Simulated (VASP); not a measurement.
## Dynamics of CdGeAs2 at finite temperature

Wanted: temperature and structure of CdGeAs2 along a short trajectory. The start is a computed cell from the Materials Project.

Program: VASP 6.6.1. Level of theory: PBE with D3(BJ); plane waves and PAW (Cd, As, Ge). Results are calculated unless marked as measured.

Report form: the programs' logs are mostly left out.

### Step 1. The starting structure

It takes space group I-42d (No. 122, tetragonal). Conventional cell: a = 5.978 Å, b = 5.978 Å, c = 11.329 Å, α = 90.00°, β = 90.00°, γ = 90.00°. Cd has 4 As at 2.65 Å nearest. Nearest to As lie 2 Ge at 2.45 Å and 2 Cd at 2.65 Å. Nearest to Ge lie 4 As at 2.45 Å. Farther neighbours are not listed.

Structure file:

```cif
data_structure
_symmetry_space_group_name_H-M 'I-42d'
_symmetry_Int_Tables_number 122
_cell_length_a 5.9777
_cell_length_b 5.9777
_cell_length_c 11.3286
_cell_angle_alpha 90.000
_cell_angle_beta 90.000
_cell_angle_gamma 90.000
_cell_volume 404.81
loop_
_atom_site_label
_atom_site_type_symbol
_atom_site_symmetry_multiplicity
_atom_site_Wyckoff_symbol
_atom_site_fract_x
_atom_site_fract_y
_atom_site_fract_z
_atom_site_occupancy
Cd1 Cd 4 b 0.50000 0.50000 0.00000 1
As1 As 8 d 0.75000 0.72122 0.37500 1
Ge1 Ge 4 a 0.00000 0.50000 0.25000 1
```

### Step 2. Relax the host

First cell and atoms are relaxed at a raised cutoff, so that later runs start from this functional's own cell.

The input, INCAR:

```
SYSTEM = CdGeAs2
PREC = Accurate
ENCUT = 360
EDIFF = 1E-06
NELM = 120
ISMEAR = 0
SIGMA = 0.1
LREAL = .FALSE.
ALGO = Normal
GGA = PE
IVDW = 12
NBANDS = 34
LORBIT = 11
LWAVE = .FALSE.
LCHARG = .FALSE.
KPAR = 4
LASPH = .TRUE.
IBRION = 2
NSW = 40
ISIF = 3
EDIFFG = -0.02
POTIM = 0.4
```

The input, POSCAR:

```
CdGeAs2
1.0
   -2.9888745628      2.9888745628      5.6642966801
    2.9888745628     -2.9888745628      5.6642966801
    2.9888745628      2.9888745628     -5.6642966801
Cd As Ge
2 4 2
Direct
    0.5000000000      0.5000000000      0.0000000000
    0.2500000000      0.7500000000      0.5000000000
    0.0962175700      0.1250000000      0.4712175700
    0.3750000000      0.9037824300      0.0287824300
    0.6537824300      0.6250000000      0.5287824300
    0.8750000000      0.3462175700      0.9712175700
    0.7500000000      0.2500000000      0.5000000000
    0.0000000000      0.0000000000      0.0000000000
```

The input, KPOINTS:

```
Automatic mesh
0
Gamma
5 5 5
0 0 0
```

The projector-augmented-wave data sets are Cd, As and Ge (PBE family, release 64).

On the command line:

```sh
$ mpirun -np 4 vasp_std
```

It took 2 min on 4 MPI ranks of Intel Xeon Platinum 8259CL at 2.50GHz (Skylake/Cascade Lake), shared host; peak memory 1.5 GiB; 7.3 min of CPU time.

The gap is read on the k-mesh alone, so it is an upper bound where the band edges lie off the mesh. The data set Ge keeps the semicore shell frozen, which is cheaper and a little less accurate. The run keeps the 8 symmetry operations of its start, so it cannot find a distortion of lower symmetry.

Step by step:

| step | energy less that of the first step (eV) | largest force (eV/Å) | pressure (GPa) | volume (Å³) |
| --- | --- | --- | --- | --- |
| 1 | 0.0000 | 0.1785 | 0.05 | 202.41 |
| 2 | -0.0040 | 0.1095 | -0.03 | 202.58 |
| 3 | -0.0063 | 0.0029 | -0.15 | 202.87 |
| 4 | -0.0063 | 0.0068 | -0.15 | 202.84 |
| 5 | -0.0065 | 0.0019 | 0.05 | 202.17 |

| conventional cell, symmetrised | before | after | change |
| --- | --- | --- | --- |
| a (Å) | 5.978 | 5.979 | +0.0 % |
| b (Å) | 5.978 | 5.979 | +0.0 % |
| c (Å) | 11.329 | 11.310 | -0.2 % |
| volume (Å³/atom) | 25.30 | 25.27 | -0.1 % |

The atoms that moved most (Å, as changes of fractional coordinates times the final cell):

| atom | dx | dy | dz | length |
| --- | --- | --- | --- | --- |
| As3 | 0.000 | 0.018 | 0.000 | 0.018 |
| As6 | 0.018 | 0.000 | 0.000 | 0.018 |
| As4 | -0.018 | 0.000 | 0.000 | 0.018 |
| As5 | 0.000 | -0.018 | 0.000 | 0.018 |

Final coordinates:

```cif
data_structure
_symmetry_space_group_name_H-M 'P 1'
_symmetry_Int_Tables_number 1
_cell_length_a 7.0608
_cell_length_b 7.0608
_cell_length_c 7.0608
_cell_angle_alpha 129.901
_cell_angle_beta 129.901
_cell_angle_gamma 73.566
_cell_volume 202.17
loop_
_atom_site_label
_atom_site_type_symbol
_atom_site_fract_x
_atom_site_fract_y
_atom_site_fract_z
_atom_site_occupancy
Cd1 Cd 0.50000 0.50000 0.00000 1
Cd2 Cd 0.25000 0.75000 0.50000 1
As3 As 0.09930 0.12500 0.47430 1
As4 As 0.37500 0.90070 0.02570 1
As5 As 0.65070 0.62500 0.52570 1
As6 As 0.87500 0.34930 0.97430 1
Ge7 Ge 0.75000 0.25000 0.50000 1
Ge8 Ge 0.00000 0.00000 0.00000 1
```

This step gave:

| Property | Result |
| --- | --- |
| electronic cycles | 37 |
| electrons | 52 |
| free energy (TOTEN) | -32.53 eV |
| energy at zero smearing | -32.53 eV |
| Fermi energy | 2.712 eV |
| labelled metallic, from the levels on this mesh | no |
| gap on the k-mesh | 0.2324 eV |
| least direct gap on the k-mesh | 0.2324 eV |

The run ended after 5 ionic steps, 0.007 eV below its first step, once forces and stress met EDIFFG = -0.02.

### Step 3. Molecular dynamics

System of this step: CdGeAs2. It takes space group I-42d (No. 122, tetragonal). The conventional cell has a = 5.979 Å, b = 5.979 Å, c = 11.310 Å, α = 90.00°, β = 90.00°, γ = 90.00°. Cd has 4 As at 2.64 Å nearest. Nearest to As lie 2 Ge at 2.46 Å and 2 Cd at 2.64 Å. Ge has 4 As at 2.46 Å nearest. Farther neighbours are not listed.

Few k-points, a looser threshold and, at fixed cell, a modest cutoff make many steps affordable, at some cost in the accuracy of forces and more in that of pressure. The electronic smearing is set to the highest ionic temperature of the stage, and to no less than 300 K.

The input, INCAR:

```
SYSTEM = CdGeAs2
PREC = Normal
ENCUT = 240
EDIFF = 1E-04
NELM = 120
ISMEAR = -1
SIGMA = 0.0431
LREAL = Auto
ALGO = VeryFast
GGA = PE
IVDW = 12
NBANDS = 128
LWAVE = .FALSE.
LCHARG = .FALSE.
NCORE = 4
LASPH = .TRUE.
IBRION = 0
NSW = 250
POTIM = 2
TEBEG = 500
TEEND = 500
ISYM = 0
ISIF = 2
NELMIN = 4
MAXMIX = 40
NBLOCK = 1
RANDOM_SEED = 775650 0 0
NWRITE = 1
MDALGO = 4
NHC_NCHAINS = 3
NHC_PERIOD = 40
```

The input, POSCAR:

```
CdGeAs2
1.0
    0.0000000000      0.0000000000     11.3100880616
    5.9791170314     -5.9791170314      0.0000000000
    5.9791170314      5.9791170314    -11.3100880616
Cd As Ge
8 16 8
Direct
    0.5000000000      0.0000000000      0.0000000000
    0.5000000000      0.0000000000      0.5000000000
    0.0000000000      0.5000000000      0.0000000000
    0.0000000000      0.5000000000      0.5000000000
    0.5000000000      0.2500000000      0.2500000000
    0.5000000000      0.2500000000      0.7500000000
    0.0000000000      0.7500000000      0.2500000000
    0.0000000000      0.7500000000      0.7500000000
    0.1121483995      0.0128516005      0.2371483995
    0.1121483995      0.0128516005      0.7371483995
    0.6121483995      0.5128516005      0.2371483995
    0.6121483995      0.5128516005      0.7371483995
    0.6378516005      0.2628516005      0.0128516005
    0.6378516005      0.2628516005      0.5128516005
    0.1378516005      0.7628516005      0.0128516005
    0.1378516005      0.7628516005      0.5128516005
    0.6378516005      0.9871483995      0.2628516005
    0.6378516005      0.9871483995      0.7628516005
    0.1378516005      0.4871483995      0.2628516005
    0.1378516005      0.4871483995      0.7628516005
    0.6121483995      0.7371483995      0.4871483995
    0.6121483995      0.7371483995      0.9871483995
    0.1121483995      0.2371483995      0.4871483995
    0.1121483995      0.2371483995      0.9871483995
    0.5000000000      0.7500000000      0.2500000000
    0.5000000000      0.7500000000      0.7500000000
    0.0000000000      0.2500000000      0.2500000000
    0.0000000000      0.2500000000      0.7500000000
    0.0000000000      0.0000000000      0.0000000000
    0.0000000000      0.0000000000      0.5000000000
    0.5000000000      0.5000000000      0.0000000000
    0.5000000000      0.5000000000      0.5000000000
```

The input, KPOINTS:

```
Automatic mesh
0
Gamma
1 1 1
0 0 0
```

On the command line:

```sh
$ mpirun -np 4 vasp_gam
```

It took 32 min on 4 MPI ranks; peak memory 0.84 GiB; 2 h of CPU time.

Rows from the run:

| time (fs) | T (K) | potential (meV/atom) |
| --- | --- | --- |
| 2.0 | 500 | 0.0 |
| 36.0 | 227 | 35.1 |
| 68.0 | 352 | 25.3 |
| 102.0 | 348 | 35.0 |
| 134.0 | 376 | 37.2 |
| 168.0 | 270 | 56.0 |
| 202.0 | 512 | 35.4 |
| 234.0 | 589 | 34.0 |
| 268.0 | 695 | 23.2 |
| 300.0 | 739 | 9.3 |
| 334.0 | 647 | 0.8 |
| 368.0 | 538 | 0.3 |
| 400.0 | 530 | -6.9 |
| 434.0 | 537 | -15.4 |
| 466.0 | 612 | -34.5 |
| 500.0 | 429 | -21.7 |

Mean square displacement at the end: Cd 1.2 Å², As 1.1 Å², Ge 0.37 Å².

Positions (Å) and forces (eV/Å) at 500.0 fs:

```xyz
32
Lattice="0.000 0.000 11.310 5.979 -5.979 0.000 5.979 5.979 -11.310" Properties=species:S:1:pos:R:3:forces:R:3 pbc="T T T"
Cd   10.817   -0.476   -5.850   -0.272   -0.334    0.235
Cd    8.611   -2.158   -0.337    0.546   -0.018   -0.434
Cd    8.297    3.129    0.114   -0.061   -0.115   -0.504
Cd    6.253    1.214   -5.071   -0.992    0.013   -0.139
Cd    3.528   -0.124    2.183    0.509   -0.200    0.253
Cd    7.534    2.644   -3.026    0.186    0.130    0.658
Cd    6.979   -3.441   -2.711   -0.067   -0.317    0.470
Cd    9.180   -0.623    2.876    0.050   -0.176    0.430
As    1.880    1.112   -0.570    0.316    0.021   -0.407
As    4.201    3.003    4.001    0.077    0.573   -0.503
As    5.040   -1.316    4.480   -0.646    0.435   -0.049
As    7.084    0.092   -2.567    0.431    0.446    1.360
As    1.346   -1.178    6.889    0.107    0.455    0.139
As    5.527    2.501    0.526    1.111    0.640    0.273
As    9.865    1.519   -9.840    0.431    0.290   -0.446
As    7.001   -1.472   -4.341   -0.059   -0.432   -1.001
As    6.287   -4.669    4.215    1.049   -0.417   -1.033
As    4.978    4.282   -1.861   -0.528   -0.125    0.525
As    4.314   -1.947   -1.742   -0.524   -0.005    0.812
As    8.080    1.787   -6.784    0.616    0.172   -0.561
As    7.014   -1.384    1.543   -0.021    0.534   -0.219
As    4.341   -3.639    7.817   -0.284   -0.907   -0.517
As    4.165    1.633   -3.241    0.241    0.391   -0.353
As    0.879   -0.496    2.189   -0.538    0.575    0.989
Ge    5.494   -2.872    2.677   -0.452   -1.316    0.407
Ge    9.490   -0.397   -3.468   -0.174    0.551    0.136
Ge    2.782   -0.227    8.789   -0.078    0.236   -0.388
Ge    6.514    3.091   -8.327   -0.292   -0.305    0.000
Ge   11.636    0.261   -0.079   -0.608   -0.227    0.258
Ge    2.681    2.372    5.896   -0.145   -0.067    0.176
Ge    3.260   -2.396    5.868    0.275   -0.014   -0.400
Ge    5.558    0.089    0.012   -0.203   -0.490   -0.135
```

This step gave:

```
electronic cycles                          : 1017
electrons                                  : 208
mean temperature over the second half      : 600.9 K
mean potential energy over the second half : -3.710 eV/atom
```

The pair distribution g(r) has structure finer than the step of the table below, so its rows give means over 0.25 Å, whole bins alone (the curve runs from 0.0429 to 5.96 Å). Peaks (Å: height): As-As 3.814: 1.75, 4.414: 2.55, 5.100: 0.867; As-Cd 2.614: 4.88; As-Ge 2.529: 8.57, 4.671: 1.48; Cd-Cd 3.129: 1.72, 4.671: 1.45, 4.843: 1.63, 5.700: 1.42; Cd-Ge 2.614: 0.751, 3.214: 1.21, 4.243: 3.91.

Second half of the stage. Pair distribution g(r) against r; means over each step:

| r (Å) | As-As | As-Cd | As-Ge | Cd-Cd | Cd-Ge | Ge-Ge |
| --- | --- | --- | --- | --- | --- | --- |
| 2.00 | 0 | 0 | 0 | 0 | 0 | 0 |
| 2.25 | 0.0914 | 0.0372 | 0.406 | 0 | 0 | 0 |
| 2.50 | 0.298 | 1.51 | 6.50 | 0.0108 | 0.153 | 0 |
| 2.75 | 0.316 | 3.90 | 2.54 | 0.424 | 0.307 | 0 |
| 3.00 | 0.337 | 1.57 | 0.234 | 1.13 | 0.227 | 0 |
| 3.25 | 0.471 | 0.969 | 0.0451 | 0.957 | 0.840 | 0 |
| 3.50 | 0.886 | 0.905 | 0.0375 | 0.438 | 0.883 | 0.678 |
| 3.75 | 1.38 | 0.857 | 0.591 | 1.02 | 1.69 | 1.63 |
| 4.00 | 1.64 | 1.000 | 0.736 | 0.674 | 2.75 | 1.92 |
| 4.25 | 2.12 | 0.778 | 0.557 | 0.327 | 3.30 | 1.43 |
| 4.50 | 1.87 | 0.935 | 1.14 | 0.601 | 2.06 | 1.15 |
| 4.75 | 1.16 | 0.918 | 1.34 | 1.29 | 1.65 | 0.568 |
| 5.00 | 0.682 | 0.803 | 1.06 | 0.704 | 0.803 | 0.441 |
| 5.25 | 0.735 | 0.912 | 0.972 | 0.554 | 0.533 | 0.406 |
| 5.50 | 0.630 | 0.871 | 1.00 | 0.987 | 0.700 | 0.520 |
| 5.75 | 0.575 | 1.07 | 0.978 | 1.18 | 0.557 | 0.542 |

Beyond half the shortest lattice vector, 4.2 Å, g(r) counts periodic images.

From every step, with the plain mean of all displacements taken off; figures from the saved frames alone differ a little. Mean square displacement against time:

| time (fs) | Cd (Å²) | As (Å²) | Ge (Å²) |
| --- | --- | --- | --- |
| 10 | 0.0016 | 0.0013 | 0.0014 |
| 20 | 0.006 | 0.00470 | 0.00505 |
| 30 | 0.0123 | 0.009 | 0.0093 |
| 40 | 0.0196 | 0.0130 | 0.0129 |
| 50 | 0.0271 | 0.0165 | 0.0156 |
| 60 | 0.0344 | 0.0199 | 0.0182 |
| 70 | 0.0415 | 0.0244 | 0.0218 |
| 80 | 0.0488 | 0.0306 | 0.0271 |
| 90 | 0.0565 | 0.0386 | 0.0344 |
| 100 | 0.0646 | 0.0474 | 0.0431 |
| 110 | 0.0732 | 0.0565 | 0.0533 |
| 120 | 0.0821 | 0.0661 | 0.0657 |
| 130 | 0.0912 | 0.0766 | 0.0805 |
| 140 | 0.100 | 0.0884 | 0.0970 |
| 150 | 0.110 | 0.101 | 0.113 |
| 160 | 0.119 | 0.115 | 0.127 |
| 170 | 0.130 | 0.129 | 0.138 |
| 180 | 0.141 | 0.144 | 0.144 |
| 190 | 0.155 | 0.162 | 0.148 |
| 200 | 0.171 | 0.182 | 0.151 |
| 210 | 0.190 | 0.204 | 0.156 |
| 220 | 0.213 | 0.228 | 0.163 |
| 230 | 0.239 | 0.254 | 0.173 |
| 240 | 0.269 | 0.280 | 0.189 |
| 250 | 0.301 | 0.308 | 0.208 |
| 260 | 0.336 | 0.340 | 0.23 |
| 270 | 0.373 | 0.377 | 0.252 |
| 280 | 0.412 | 0.42 | 0.273 |
| 290 | 0.451 | 0.471 | 0.289 |
| 300 | 0.491 | 0.529 | 0.302 |
| 310 | 0.532 | 0.592 | 0.311 |
| 320 | 0.575 | 0.658 | 0.319 |
| 330 | 0.620 | 0.725 | 0.325 |
| 340 | 0.667 | 0.788 | 0.333 |
| 350 | 0.718 | 0.846 | 0.341 |
| 360 | 0.771 | 0.898 | 0.351 |
| 370 | 0.825 | 0.941 | 0.362 |
| 380 | 0.879 | 0.976 | 0.374 |
| 390 | 0.929 | 1.00 | 0.386 |
| 400 | 0.975 | 1.02 | 0.398 |
| 410 | 1.02 | 1.03 | 0.409 |
| 420 | 1.05 | 1.03 | 0.416 |
| 430 | 1.08 | 1.03 | 0.420 |
| 440 | 1.11 | 1.03 | 0.420 |
| 450 | 1.13 | 1.03 | 0.416 |
| 460 | 1.16 | 1.03 | 0.410 |
| 470 | 1.18 | 1.04 | 0.401 |
| 480 | 1.20 | 1.06 | 0.391 |
| 490 | 1.22 | 1.07 | 0.380 |

### Step 4. Outcome

* stage 1 (nhc, 500 to 500 K): mean temperature over the second half 601 K

**Reading.** Over the second half of the last stage the temperature averages 601 K, against a target of 500 K at its end. The stage lasts 498 fs, and over its second half the mean square displacements average 0.82 Å² for Cd, 0.82 Å² for As and 0.35 Å² for Ge. In the last stage the displacement of As keeps growing, which in so short a run need not be diffusion: turning groups and slow vibrations look alike. In stage 1 the potential energy of the moving atoms lies 5 meV an atom below that of the lattice at rest, where vibration alone should add about 78. So the lattice at rest is no stable start under these coarse settings, and what the atoms do shows the settings as much as the heat. The run is short and the cell small, so averages carry sampling noise and a crystal can overheat past its melting point. The potential energy still drifts in the second half, so the averages are not those of equilibrium. The mean temperature lies 20 % over its target: the short run had not settled, so its averages are not those of equilibrium. Pair distances beyond half the cell's width count periodic images.

[Lines on the potential files, build, host, timing and source positions are cut from VASP's logs without a mark.]

[Logs are printed without paths, hosts, clocks, repeated set-up lines and the standing remarks that a program may print on its own settings, such as how far it seeks lower states.]

[Hosts, paths, dates, database ids (printed as entryN), source tags and the programs' standing remarks are cut or masked in the printed files.]

[Runs that stopped without an error message from VASP are left out.]
